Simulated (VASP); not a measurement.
# FeGe: structure and properties in VASP, part 2 of 2

What structure and properties does PBEsol + U give FeGe, and how near are they to the measured ones? The start is a cell from a database of measured crystal structures.

VASP 6.6.1; PBEsol, DFT+U (Fe d 3 eV), spin-polarised from a ferromagnetic start; plane waves and PAW (Fe, Ge_d).

Still holding for the runs below: The magnetic state follows from one typed start and may not be the lowest.

So far, largest spin moment in the PAW sphere (μB): step 2 (full relaxation (PBEsol + U)) 2.59; step 6 (density of states (PBEsol + U)) 2.52.

The database entry behind the starting cell differs from later determinations by our own check (about 0.2 % short), so it need not match the best structure at ambient conditions.

### Step 7. Zone-centre phonons (PBEsol + U)

Zone-centre modes test whether the atoms sit at a minimum within this cell. IBRION = 6 takes the force constants from differences of forces between displaced cells, so the forces must be tight.

Input file INCAR:

```
SYSTEM = FeGe
PREC = Accurate
ENCUT = 410
EDIFF = 1E-08
NELM = 100
ISMEAR = 1
SIGMA = 0.2
LREAL = .FALSE.
ALGO = Normal
GGA = PS
NBANDS = 58
ISPIN = 2
MAGMOM = 2.586 2.586 2.586 2.586 -0.134 -0.134 -0.134 -0.134
LDAU = .TRUE.
LDAUTYPE = 2
LDAUL = 2 -1
LDAUU = 3 0
LDAUJ = 0 0
LDAUPRINT = 1
LASPH = .TRUE.
LMAXMIX = 4
LORBIT = 11
LWAVE = .FALSE.
LCHARG = .FALSE.
KPAR = 4
IBRION = 6
NFREE = 2
POTIM = 0.015
ISIF = 2
NSW = 1
```

Input file POSCAR:

```
FeGe
1.0
    4.7516557603      0.0000000000      0.0000000000
    0.0000000000      4.7516557603      0.0000000000
    0.0000000000      0.0000000000      4.7516557603
Fe Ge
4 4
Direct
    0.1345345994      0.1345345994      0.1345345994
    0.3654654006      0.8654654006      0.6345345994
    0.6345345994      0.3654654006      0.8654654006
    0.8654654006      0.6345345994      0.3654654006
    0.8455337496      0.8455337496      0.8455337496
    0.6544662504      0.1544662504      0.3455337496
    0.3455337496      0.6544662504      0.1544662504
    0.1544662504      0.3455337496      0.6544662504
```

Input file KPOINTS:

```
Automatic mesh
0
Gamma
7 7 7
0 0 0
```

Potentials, in the order of the species: Fe and Ge_d (PBE family, release 64).

The run is started by

```bash
$ mpirun -np 4 vasp_std
```

Elapsed: 43 min, on 4 MPI ranks of Intel Xeon Platinum 8375C at 2.90GHz (Ice Lake), shared host; peak memory 6.5 GiB.

The last energy, forces, stress and levels in OUTCAR belong to the last displaced cell, not to the cell of POSCAR. A U on the itinerant d states of such a compound is hard to justify; it moves the bands at the Fermi level.

Numbers from this step:

| Property | Result |
| --- | --- |
| bands | 58 |
| pressure of the cell | -1.185 GPa |
| largest force of the cell | 0.01492 eV/Å |

The modes at Γ (shares of kinetic energy by element, %):

| mode | frequency (cm⁻¹) | symmetry | Fe % | Ge % |
| --- | --- | --- | --- | --- |
| 1 | -0.3 | acoustic | 43 | 57 |
| 2 | -0.3 | acoustic | 43 | 57 |
| 3 | -0.3 | acoustic | 43 | 57 |
| 4 | 95.8 | T | 54 | 46 |
| 5 | 95.8 | T | 54 | 46 |
| 6 | 95.8 | T | 54 | 46 |
| 7 | 113.2 | E | 27 | 73 |
| 8 | 113.2 | E | 27 | 73 |
| 9 | 128.0 | T | 56 | 44 |
| 10 | 128.0 | T | 56 | 44 |
| 11 | 128.0 | T | 56 | 44 |
| 12 | 179.1 | T | 53 | 47 |
| 13 | 179.1 | T | 53 | 47 |
| 14 | 179.1 | T | 53 | 47 |
| 15 | 183.2 | A | 36 | 64 |
| 16 | 199.7 | T | 47 | 53 |
| 17 | 199.7 | T | 47 | 53 |
| 18 | 199.7 | T | 47 | 53 |
| 19 | 212.2 | E | 73 | 27 |
| 20 | 212.2 | E | 73 | 27 |
| 21 | 237.7 | A | 64 | 36 |
| 22 | 269.8 | T | 46 | 54 |
| 23 | 269.8 | T | 46 | 54 |
| 24 | 269.8 | T | 46 | 54 |

Displacements in mode 4 (95.8 cm⁻¹), the largest set to 1:
```
Fe1 -0.30 -0.67 -0.66
Fe2 -0.68  0.90  0.47
Fe3  0.14 -1.00  0.68
Fe4  0.52  0.57 -0.87
Ge5 -0.61 -0.82 -0.58
Ge6  0.20  0.19  0.72
Ge7  0.73 -0.12  0.29
Ge8 -0.08  0.89 -0.15
```

Displacements in mode 7 (113.2 cm⁻¹), the largest set to 1:
```
Fe1  0.14  0.51 -0.65
Fe2 -0.14 -0.51 -0.65
Fe3  0.14 -0.51  0.65
Fe4 -0.14  0.51  0.65
Ge5 -0.54 -0.46  1.00
Ge6  0.54  0.46  1.00
Ge7 -0.54  0.46 -1.00
Ge8  0.54 -0.46 -1.00
```

The three acoustic modes lie within 0.3 cm⁻¹ of zero, and all others are real. By the characters of their eigenvectors the optical modes sort into (cm⁻¹) Raman active: T 96, E 113, T 128, T 179, A 183, T 200, E 212, A 238, T 270; infrared active: T 96, T 128, T 179, T 200, T 270.

### Step 8. Volume scan with PBEsol + U, volume scale 0.94

An equation of state needs energies on both sides of the minimum, all on one mesh and cutoff.

Changes to INCAR since step 7:

```diff
@@ -3,6 +3,6 @@
 ENCUT = 410
-EDIFF = 1E-08
+EDIFF = 1E-06
 NELM = 100
-ISMEAR = 1
-SIGMA = 0.2
+ISMEAR = 0
+SIGMA = 0.05
 LREAL = .FALSE.
@@ -25,6 +25,2 @@
 KPAR = 4
-IBRION = 6
-NFREE = 2
-POTIM = 0.015
 ISIF = 2
-NSW = 1
```

Changes to POSCAR since step 7:

```diff
@@ -2,5 +2,5 @@
 1.0
-    4.7516557603      0.0000000000      0.0000000000
-    0.0000000000      4.7516557603      0.0000000000
-    0.0000000000      0.0000000000      4.7516557603
+    4.6546559762      0.0000000000      0.0000000000
+    0.0000000000      4.6546559762      0.0000000000
+    0.0000000000      0.0000000000      4.6546559762
 Fe Ge
```

Input file KPOINTS:

```
Automatic mesh
0
Gamma
5 5 5
0 0 0
```

The run is started by

```bash
$ mpirun -np 4 vasp_std
```

Run time: 66 s. Hardware: 4 MPI ranks; peak memory 0.94 GiB; 4.3 min of CPU time.

The scan keeps the cell's shape and the fractional positions fixed.

This step gave:

```
SCF cycles                                        : 18
irreducible k-points                              : 11
free energy (TOTEN)                               : -45.70 eV
energy at zero smearing                           : -45.70 eV
Fermi energy                                      : 8.552 eV
pressure                                          : 6.644 GPa
moment of the cell, from the last line of the log : 8.432 μB
```

Spin moment in the PAW sphere by atom:

| atom | spin moment in the PAW sphere (μB) |
| --- | --- |
| Fe1 | 2.36 |
| Fe2 | 2.36 |
| Fe3 | 2.36 |
| Fe4 | 2.36 |
| Ge5 | -0.14 |
| Ge6 | -0.14 |
| Ge7 | -0.14 |
| Ge8 | -0.14 |

Force by atom:

| atom | x (eV/Å) | y (eV/Å) | z (eV/Å) | size |
| --- | --- | --- | --- | --- |
| Fe1 | 0.061 | 0.061 | 0.061 | 0.106 |
| Fe2 | -0.061 | -0.061 | 0.061 | 0.106 |
| Fe3 | 0.061 | -0.061 | -0.061 | 0.106 |
| Fe4 | -0.061 | 0.061 | -0.061 | 0.106 |
| Ge5 | -0.018 | -0.018 | -0.018 | 0.031 |
| Ge6 | 0.018 | 0.018 | -0.018 | 0.031 |
| Ge7 | -0.018 | 0.018 | 0.018 | 0.031 |
| Ge8 | 0.018 | -0.018 | 0.018 | 0.031 |

The pressure here is 6.64 GPa.

### Step 9. Volume scan with PBEsol + U, volume scale 0.96

INCAR is that of step 8.

Changes to POSCAR since step 8:

```diff
@@ -2,5 +2,5 @@
 1.0
-    4.6546559762      0.0000000000      0.0000000000
-    0.0000000000      4.6546559762      0.0000000000
-    0.0000000000      0.0000000000      4.6546559762
+    4.6874363236      0.0000000000      0.0000000000
+    0.0000000000      4.6874363236      0.0000000000
+    0.0000000000      0.0000000000      4.6874363236
 Fe Ge
```

KPOINTS is that of step 8.

The run is started by

```bash
$ mpirun -np 4 vasp_std
```

Wall time 66 s (4 MPI ranks); peak memory 0.96 GiB; 4.3 min of CPU time.

This step gave:

| Quantity | Value |
| --- | --- |
| free energy (TOTEN) | -45.77 eV |
| energy at zero smearing | -45.77 eV |
| Fermi energy | 8.259 eV |
| pressure | 3.279 GPa |
| moment of the cell, from the last line of the log | 8.511 μB |

Spin moment in the PAW sphere by atom:

| atom | spin moment in the PAW sphere (μB) |
| --- | --- |
| Fe1 | 2.39 |
| Fe2 | 2.39 |
| Fe3 | 2.39 |
| Fe4 | 2.39 |
| Ge5 | -0.15 |
| Ge6 | -0.15 |
| Ge7 | -0.15 |
| Ge8 | -0.15 |

The pressure falls from 6.64 to 3.28 GPa.

The run ends at a pressure of 3.28 GPa, with forces up to 0.038 eV/Å.

### Step 10. Volume scan with PBEsol + U, volume scale 0.98

INCAR is that of step 9.

Changes to POSCAR since step 9:

```diff
@@ -2,5 +2,5 @@
 1.0
-    4.6874363236      0.0000000000      0.0000000000
-    0.0000000000      4.6874363236      0.0000000000
-    0.0000000000      0.0000000000      4.6874363236
+    4.7197644923      0.0000000000      0.0000000000
+    0.0000000000      4.7197644923      0.0000000000
+    0.0000000000      0.0000000000      4.7197644923
 Fe Ge
```

KPOINTS is that of step 9.

The run is started by

```bash
$ mpirun -np 4 vasp_std
```

Wall time 66 s (4 MPI ranks); peak memory 0.96 GiB.

Spin moment in the PAW sphere by atom:

| atom | spin moment in the PAW sphere (μB) |
| --- | --- |
| Fe1 | 2.49 |
| Fe2 | 2.49 |
| Fe3 | 2.49 |
| Fe4 | 2.49 |
| Ge5 | -0.14 |
| Ge6 | -0.14 |
| Ge7 | -0.14 |
| Ge8 | -0.14 |

The pressure falls from 3.28 to 1.43 GPa.

The run ends at a pressure of 1.43 GPa, with forces up to 0.020 eV/Å.

### Step 11. Volume scan with PBEsol + U, volume scale 1

INCAR is that of step 10.

Changes to POSCAR since step 10:

```diff
@@ -2,5 +2,5 @@
 1.0
-    4.7197644923      0.0000000000      0.0000000000
-    0.0000000000      4.7197644923      0.0000000000
-    0.0000000000      0.0000000000      4.7197644923
+    4.7516557603      0.0000000000      0.0000000000
+    0.0000000000      4.7516557603      0.0000000000
+    0.0000000000      0.0000000000      4.7516557603
 Fe Ge
```

KPOINTS is that of step 10.

The run is started by

```bash
$ mpirun -np 4 vasp_std
```

The job ended after 63 s (4 MPI ranks; peak memory 0.96 GiB; 4.1 min of CPU time).

The pressure falls from 1.43 to -0.09 GPa, so it vanishes between these two volumes.

### Step 12. Volume scan with PBEsol + U, volume scale 1.02

INCAR is that of step 11.

Changes to POSCAR since step 11:

```diff
@@ -2,5 +2,5 @@
 1.0
-    4.7516557603      0.0000000000      0.0000000000
-    0.0000000000      4.7516557603      0.0000000000
-    0.0000000000      0.0000000000      4.7516557603
+    4.7831245963      0.0000000000      0.0000000000
+    0.0000000000      4.7831245963      0.0000000000
+    0.0000000000      0.0000000000      4.7831245963
 Fe Ge
```

KPOINTS is that of step 11.

The run is started by

```bash
$ mpirun -np 4 vasp_std
```

It took 68 s on 4 MPI ranks; peak memory 0.98 GiB.

The pressure falls from -0.09 to -2.64 GPa.

The run ends at a pressure of -2.64 GPa, with forces up to 0.039 eV/Å.

### Step 13. Volume scan with PBEsol + U, volume scale 1.04

INCAR is that of step 12.

Changes to POSCAR since step 12:

```diff
@@ -2,5 +2,5 @@
 1.0
-    4.7831245963      0.0000000000      0.0000000000
-    0.0000000000      4.7831245963      0.0000000000
-    0.0000000000      0.0000000000      4.7831245963
+    4.8141847173      0.0000000000      0.0000000000
+    0.0000000000      4.8141847173      0.0000000000
+    0.0000000000      0.0000000000      4.8141847173
 Fe Ge
```

KPOINTS is that of step 12.

The run is started by

```bash
$ mpirun -np 4 vasp_std
```

It took 62 s on 4 MPI ranks; peak memory 0.98 GiB; 4 min of CPU time.

The pressure falls from -2.64 to -5.04 GPa.

The run ends at a pressure of -5.04 GPa, with forces up to 0.089 eV/Å.

### Step 14. Volume scan with PBEsol + U, volume scale 1.06

A prediction first. A parabola through the 6 pressures of evenly scaled cells so far, P = -0.62 -108.8 t +43 t² GPa with t = ln(V/V₁) and V₁ the volume at scale 1, gives -6.81 GPa at t = +0.0583.

INCAR is that of step 13.

Changes to POSCAR since step 13:

```diff
@@ -2,5 +2,5 @@
 1.0
-    4.8141847173      0.0000000000      0.0000000000
-    0.0000000000      4.8141847173      0.0000000000
-    0.0000000000      0.0000000000      4.8141847173
+    4.8448491409      0.0000000000      0.0000000000
+    0.0000000000      4.8448491409      0.0000000000
+    0.0000000000      0.0000000000      4.8448491409
 Fe Ge
```

KPOINTS is that of step 13.

The run is started by

```bash
$ mpirun -np 4 vasp_std
```

It took 63 s on 4 MPI ranks; peak memory 0.98 GiB.

The pressure falls from -5.04 to -7.02 GPa. The parabola predicted -6.81 GPa, +0.21 GPa off.

### Step 15. The series together

Times are for 4 MPI ranks of Intel Xeon Platinum 8375C at 2.90GHz (Ice Lake), shared host. Results by setting:

| no. | volume scale | energy above the lowest point (meV/atom) | pressure (GPa) | time | memory (GiB) |
| --- | --- | --- | --- | --- | --- |
| 1 | 0.94 | 16.07 | 6.644 | 66 s | 0.94 |
| 2 | 0.96 | 7 | 3.279 | 66 s | 0.96 |
| 3 | 0.98 | 2.59 | 1.428 | 66 s | 0.96 |
| 4 | 1 | 0 | -0.08795 | 63 s | 0.96 |
| 5 | 1.02 | 1.2 | -2.643 | 68 s | 0.98 |
| 6 | 1.04 | 6.74 | -5.036 | 62 s | 0.98 |
| 7 | 1.06 | 16.11 | -7.022 | 63 s | 0.98 |

### Step 16. Fit for PBEsol + U

This step: Birch-Murnaghan fit, PBEsol, DFT+U (Fe d 3 eV); plane waves and PAW (VASP 6.6.1).

No new run; the numbers come from the runs before.

The fit is poor or the pressure derivative of its modulus unusual (most solids lie near 4 to 5), which can come from the mesh or from a state that changes along the scan.

Numbers from this step:

* pressure derivative of the bulk modulus: -4.435
* r.m.s. error of the fit: 3.01e-4 eV/atom
* minimum inside the sampled range: yes
* bulk modulus: 109.4 GPa
* equilibrium volume of the fit: 13.44 Å³/atom

The energy above the fitted minimum by volume:

| volume (Å³/atom) | energy above the fitted minimum (eV/atom) |
| --- | --- |
| 12.606 | 0.0161 |
| 12.874 | 0.00707 |
| 13.142 | 0.00267 |
| 13.411 | 7.5e-5 |
| 13.679 | 0.00128 |
| 13.947 | 0.00681 |
| 14.215 | 0.0162 |

The fitted volume lies +0.21 % from the relaxed one. The atoms bear forces along the scan, since they were held; freeing them would lower the modulus.

### Step 17. Outcome

```json
{
  "relaxed volume": "13.41 Å³/atom",
  "relaxed conventional cell a, b, c": "4.752, 4.752, 4.752 Å",
  "space group after relaxing, within 0.02 Å": "P2_13 (No. 198)",
  "moment of the cell (7×7×7 mesh)": "8.96 μB",
  "largest site moment (7×7×7 mesh)": "2.52 μB on Fe1",
  "band gap": "none, a metal",
  "DOS at the Fermi level": "3.30 states/eV/cell",
  "highest zone-centre mode": "270 cm⁻¹"
}
```

What this shows: With PBEsol + U, FeGe relaxes to 13.41 Å³/atom in space group P2_13, comes out as a metal and keeps moments of up to 2.52 μB (7×7×7 mesh). Against the listed cell the volume lies +4.1 %. Band structure (PBEsol + U), spin up: Of the bands kept, 3 cross the Fermi level on this path. Band structure (PBEsol + U), spin down: Of the bands kept, 4 cross the Fermi level on this path. Zone-centre phonons (PBEsol + U): The highest mode in this list at Γ, 269.8 cm⁻¹, has its largest share on Ge (54 % of the kinetic energy). The scan held shape and positions, so its modulus is an upper bound, and a miss against the measured one is not the functional's alone. Spin-orbit coupling is left out; it would split some degenerate bands. The k-sampling is coarse for a metal, so the Fermi level, moments, pressures and the shape of the cell carry errors. Only the typed magnetic starts were tried, so the magnetic ground state may differ and with it the other results. Modes at Γ alone can't show that the crystal is stable at other wave vectors. In such a metal, moments, volume and the states at the Fermi level hinge on the chosen U. No search among competing phases was made, and a listed structure need not be the one stable at ambient conditions. All values are for a static lattice at zero temperature.

Calculation against experiment:

| quantity | measured | PBEsol, DFT+U |
| --- | --- | --- |
| lattice constant a (Å) | 4.701 | 4.752 (+1.1 %) |

Measured values from arxiv:1608.03582 (2016).

How well it matches: The lattice constant a is off by +1.1 %. The magnetic state of these runs (an ordered one) need not be that of the sample, so the match is not graded. Zero-point motion and thermal expansion (measured at up to 290 K) are not in the computed lattice constants.

[Lines on the potential files, build, host, timing and source positions are cut from VASP's logs without a mark.]

[Logs are printed without paths, hosts, clocks, repeated set-up lines and the standing remarks that a program may print on its own settings, such as how far it seeks lower states.]

[Hosts, paths, dates, database ids (printed as entryN), source tags and the programs' standing remarks are cut or masked in the printed files.]

[A measured line is paired with the nearest computed mode of its activity, which favours agreement.]

[In band tables of VASP the shares of atoms and orbitals are scaled to a sum of 1 inside the atoms' spheres.]
